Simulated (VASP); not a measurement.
# Na2LiNF6 (Fm-3m) in VASP: notebook

The runs below take Na2LiNF6 through single point, relaxation of cell and atoms, with PBEsol.

All numbers are computed with VASP 6.6.1; they aren't measurements. Logs are shortened: lines on timing, memory, paths and dates and some standing lists are left out, and cuts for length are marked.

### 1 The cell of the first run

Symmetry: Fm-3m, No. 225, cubic system. The conventional cell has a = 7.477 Å, b = 7.477 Å, c = 7.477 Å, α = 90.00°, β = 90.00°, γ = 90.00°. Na (site symmetry -43m) has 12 F at 2.64 Å and 4 Li at 3.24 Å and 4 N at 3.24 Å within 3.5 Å. Within 2.6 Å of Li (site symmetry m-3m) lie 6 F at 1.95 Å. Within 2.4 Å of N (site symmetry m-3m) lie 6 F at 1.79 Å. F (site symmetry 4mm) has 1 N at 1.79 Å and 1 Li at 1.95 Å within 2.4 Å.

### 2 Single point, PBEsol

Input file INCAR:

```
PREC     = Accurate       # precision mode
ENCUT    = 520            # plane-wave cutoff, eV
EDIFF    = 1E-6           # SCF threshold, eV
ISMEAR   = 0              # smearing method
SIGMA    = 0.02           # smearing width, eV
LREAL    = False          # projectors in reciprocal space
LASPH    = True           # aspherical terms in the spheres
NELM     = 60             # most SCF steps
ALGO     = Normal         # electronic algorithm
ISIF     = 2              # what is computed and relaxed
LWAVE    = False          # write WAVECAR
LCHARG   = False          # write CHGCAR
GGA      = PS             # functional
NBANDS   = 43             # bands
```

Input file KPOINTS:

```
regular mesh
0
Gamma
  6 6 6
```

Input file POSCAR:

```
Na2LiNF6
1.0
    0.0000000000      3.7385088017      3.7385088017
    3.7385088017      0.0000000000      3.7385088017
    3.7385088017      3.7385088017      0.0000000000
Na Li N F
2 1 1 6
Direct
    0.2500000000      0.2500000000      0.2500000000
    0.7500000000      0.7500000000      0.7500000000
    0.5000000000      0.5000000000      0.5000000000
    0.0000000000      0.0000000000      0.0000000000
    0.2392328823      0.7607671177      0.7607671177
    0.2392328823      0.7607671177      0.2392328823
    0.7607671177      0.2392328823      0.7607671177
    0.7607671177      0.7607671177      0.2392328823
    0.2392328823      0.2392328823      0.7607671177
    0.7607671177      0.2392328823      0.2392328823
```

Potentials or basis: VASP PAW PBE potentials, release 64 (Na_pv, Li_sv, N, F).

Started as:

```bash
$ cat potpaw_PBE.64/Na_pv/POTCAR potpaw_PBE.64/Li_sv/POTCAR potpaw_PBE.64/N/POTCAR potpaw_PBE.64/F/POTCAR > POTCAR
$ mpirun -np 1 vasp_std > vasp.out
```

OUTCAR:

```text
PREC = Accurate
   ENCUT = 520
   EDIFF = 1E-6
   ISMEAR = 0
   LREAL = False
   LASPH = True
   NELM = 60
   ISIF = 2
   GGA = PS

 ion  position               nearest neighbor table
   1  0.250  0.250  0.250-
   2  0.750  0.750  0.750-
   3  0.500  0.500  0.500-   5 1.95   6 1.95   7 1.95   8 1.95   9 1.95  10 1.95
   4  0.000  0.000  0.000-   5 1.79   6 1.79   7 1.79   8 1.79   9 1.79  10 1.79
   5  0.239  0.761  0.761-   4 1.79   3 1.95
   6  0.239  0.761  0.239-   4 1.79   3 1.95
   7  0.761  0.239  0.761-   4 1.79   3 1.95
   8  0.761  0.761  0.239-   4 1.79   3 1.95
   9  0.239  0.239  0.761-   4 1.79   3 1.95
  10  0.761  0.239  0.239-   4 1.79   3 1.95

  LATTYP: Found a face centered cubic cell.
 ALAT       =     7.4770176034

  Lattice vectors:

 A1 = (   0.0000000000,   3.7385088017,   3.7385088017)
 A2 = (   3.7385088017,   0.0000000000,   3.7385088017)
 A3 = (   3.7385088017,   3.7385088017,   0.0000000000)

Analysis of symmetry for initial positions (statically):
=====================================================================
 Subroutine PRICEL returns:
 Original cell was already a primitive cell.

 Routine SETGRP: Setting up the symmetry group for a
 face centered cubic supercell.

 Subroutine GETGRP returns: Found 48 space group operations
 (whereof 48 operations were pure point group operations)
 out of a pool of 48 trial point group operations.

The static configuration has the point symmetry O_h .

Analysis of symmetry for dynamics (positions and initial velocities):
=====================================================================
 Subroutine PRICEL returns:
 Original cell was already a primitive cell.

 Routine SETGRP: Setting up the symmetry group for a
 face centered cubic supercell.

 Subroutine GETGRP returns: Found 48 space group operations
 (whereof 48 operations were pure point group operations)
 out of a pool of 48 trial point group operations.

The dynamic configuration has the point symmetry O_h .

 Subroutine INISYM returns: Found 48 space group operations
 (whereof 48 operations are pure point group operations),
 and found     1 'primitive' translations
[... 102 lines left out ...]
   EDIFF  = 0.1E-05   stopping-criterion for ELM
   LREAL  =      F    real-space projection
   EDIFFG = 0.1E-04   stopping-criterion for IOM
   NSW    =      0    number of steps for IOM
   IBRION =     -1    ionic relax: 0-MD 1-quasi-New 2-CG
   NFREE  =      0    steps in history (QN), initial steepest desc. (CG)
   ISIF   =      2    stress and relaxation
   ISYM   =      2    0-nonsym 1-usesym 2-fastsym
   POTIM  = 0.5000    time-step for ionic-motion
   TEBEG  =    0.0;   TEEND  =   0.0 temperature during run
   PSTRESS=    0.0 pullay stress
   NELECT =      64.0000    total number of electrons
   NUPDOWN=      -1.0000    fix difference up-down
   EMIN   =  10.00;   EMAX   =-10.00  energy-range for DOS
   EFERMI =   0.00;   METHOD = LEGACY
   ISMEAR =     0;   SIGMA  =   0.02  broadening in eV -4-tet -1-fermi 0-gaus
   EFERMI_NEDOS =   21; number of points for ismear=-14 and -15
   IALGO  =     38    algorithm
   IMIX   =      4    mixing-type and parameters
     AMIX     =   0.40;   BMIX     =  1.00
     AMIX_MAG =   1.60;   BMIX_MAG =  1.00
  volume/ion in A,a.u.               =      10.45        70.52
  Fermi-wavevector in a.u.,A,eV,Ry     =   1.390251  2.627193 26.297295  1.932797
  Thomas-Fermi vector in A             =   2.514204
   LORBIT       =      0    0 simple, 1 ext, 2 COOP (PROOUT), +10 PAW based schemes
   GGA     = PS    functional components
   LHFCALC =     F    Hartree Fock is set to
   AEXX    =    0.0000 exact exchange contribution
   IVDW    =     0    specifies the selected vdW correction
   LEPSILON=     F    determine dielectric tensor
   LRPA    =     F    only Hartree local field effects (RPA)
 non-spin polarized calculation
 Gauss-broadening in eV      SIGMA  =   0.02
  energy-cutoff  :      520.00
  volume of cell :      104.50
 maximum number of plane-waves:      2838
   NGX = 19   NGY = 19   NGZ = 19

 number of electron      64.0000066 magnetization

 Free energy of the ion-electron system (eV)
  ---------------------------------------------------
  ext. energy  EPLUGINS =         0.00000000
  ---------------------------------------------------
  free energy    TOTEN  =       -40.96533079 eV

  energy without entropy =      -40.96533079  energy(sigma->0) =      -40.96533079

 E-fermi :  -0.5519     XC(G=0):  -9.9263

 val. band max:       -0.7809212909   @ k =   0.5000   0.5000   0.0000
 cond. band min:       1.9757576101   @ k =   0.5000   0.0000   0.0000
 fundamental gap:      2.7566789010
 Fermi energy:        -0.5518552985

 k-point     1 :       0.0000    0.0000    0.0000
  band No.  band energies     occupation
      1     -42.1818      2.00000
      2     -22.9008      2.00000
      3     -21.5605      2.00000
      4     -21.5605      2.00000
      5     -21.5605      2.00000
      6     -21.0593      2.00000
[... 725 lines left out ...]
     42      14.8433      0.00000
     43      15.2068      0.00000

------------------------ aborting loop because EDIFF is reached ----------------------------------------

  FORCE on cell =-STRESS in cart. coord.  units (eV):
  Direction    XX          YY          ZZ          XY          YZ          ZX
  --------------------------------------------------------------------------------------
  -------------------------------------------------------------------------------------
  Total       -0.1954176     -0.1954176     -0.1954176     -0.0000000     -0.0000000      0.0000000
  in kB       -2.9960499     -2.9960499     -2.9960499     -0.0000000     -0.0000000      0.0000000
  external PRESSURE =      -2.9960499 kB  Pullay stress =       0.0000000 kB

 VOLUME and BASIS-vectors are now :
 -----------------------------------------------------------------------------
  energy-cutoff  :      520.00
  volume of cell :      104.50
      direct lattice vectors                 reciprocal lattice vectors
     0.000000000  3.738508802  3.738508802    -0.133743165  0.133743165  0.133743165
     3.738508802  0.000000000  3.738508802     0.133743165 -0.133743165  0.133743165
     3.738508802  3.738508802  0.000000000     0.133743165  0.133743165 -0.133743165

 POSITION                                       TOTAL-FORCE (eV/Angst)
 -----------------------------------------------------------------------------------
      1.86925      1.86925      1.86925         0.000000     -0.000000     -0.000000
      5.60776      5.60776      5.60776         0.000000     -0.000000     -0.000000
      3.73851      3.73851      3.73851         0.000000     -0.000000     -0.000000
      0.00000      0.00000      0.00000         0.000000     -0.000000     -0.000000
      5.68827      3.73851      3.73851        -0.014822     -0.000000     -0.000000
      3.73851      1.78875      3.73851         0.000000      0.014822     -0.000000
      3.73851      5.68827      3.73851         0.000000     -0.014822     -0.000000
      3.73851      3.73851      5.68827         0.000000     -0.000000     -0.014822
      3.73851      3.73851      1.78875         0.000000     -0.000000      0.014822
      1.78875      3.73851      3.73851         0.014822     -0.000000     -0.000000
 -----------------------------------------------------------------------------------
    total drift:                               -0.000000     -0.000000      0.000000

  FREE ENERGIE OF THE ION-ELECTRON SYSTEM (eV)
  ---------------------------------------------------
  free  energy   TOTEN  =       -40.9653307852 eV

  energy  without entropy=      -40.9653307852  energy(sigma->0) =      -40.96533079
```

OSZICAR:

```text
N       E                     dE             d eps       ncg     rms          rms(c)
DAV:   1     0.765818214477E+03    0.76582E+03   -0.33028E+04  1384   0.174E+03
DAV:   2     0.446530718690E+02   -0.72117E+03   -0.67095E+03  1616   0.484E+02
DAV:   3    -0.412373071675E+02   -0.85890E+02   -0.83998E+02  1620   0.172E+02
DAV:   4    -0.461467429044E+02   -0.49094E+01   -0.48864E+01  2192   0.359E+01
DAV:   5    -0.463068188719E+02   -0.16008E+00   -0.15963E+00  2028   0.441E+00    0.139E+01
DAV:   6    -0.419433881534E+02    0.43634E+01   -0.12184E+01  1597   0.246E+01    0.927E+00
DAV:   7    -0.410147655266E+02    0.92862E+00   -0.18508E+00  1474   0.935E+00    0.288E+00
DAV:   8    -0.409705180095E+02    0.44248E-01   -0.25639E-01  1920   0.380E+00    0.120E+00
DAV:   9    -0.409669093492E+02    0.36087E-02   -0.43665E-02  1679   0.167E+00    0.332E-01
DAV:  10    -0.409652071147E+02    0.17022E-02   -0.78475E-03  1676   0.678E-01    0.159E-01
DAV:  11    -0.409655785141E+02   -0.37140E-03   -0.22905E-03  1941   0.285E-01    0.114E-01
DAV:  12    -0.409653242368E+02    0.25428E-03   -0.54500E-04  1596   0.165E-01    0.194E-02
DAV:  13    -0.409653360597E+02   -0.11823E-04   -0.11057E-04  1754   0.687E-02    0.199E-02
DAV:  14    -0.409653306247E+02    0.54349E-05   -0.15112E-05  1551   0.232E-02    0.425E-03
DAV:  15    -0.409653307852E+02   -0.16045E-06   -0.32271E-06  1423   0.839E-03
   1 F= -.40965331E+02 E0= -.40965331E+02  d E =-.167961E-60
```

Wall time 2.2 min (1 thread of Oxide Virtual Turin-like, shared host); peak memory 0.22 GiB.

Results:

```
Free energy            : -40.9653 eV
Largest force          : 0.015 eV/Å
Band gap on the k mesh : 2.76 eV (least direct gap 3.13 eV)
```

Forces on the atoms (eV/Å):
```
Na   0.000  0.000  0.000
Na   0.000  0.000  0.000
Li   0.000  0.000  0.000
N    0.000  0.000  0.000
F   -0.015  0.000  0.000
F    0.000  0.015  0.000
F    0.000 -0.015  0.000
F    0.000  0.000 -0.015
F    0.000  0.000  0.015
F    0.015  0.000  0.000
```

Caveat: the cutoff is under 1.25 times the usual one of these potentials, so pressure, stress and relaxed cells hold a basis-set (Pulay) error; the PAW data sets were made with another functional, which shifts forces and pressure a little. A k mesh can miss the band edges.

(Continued in part 2 of 2.)
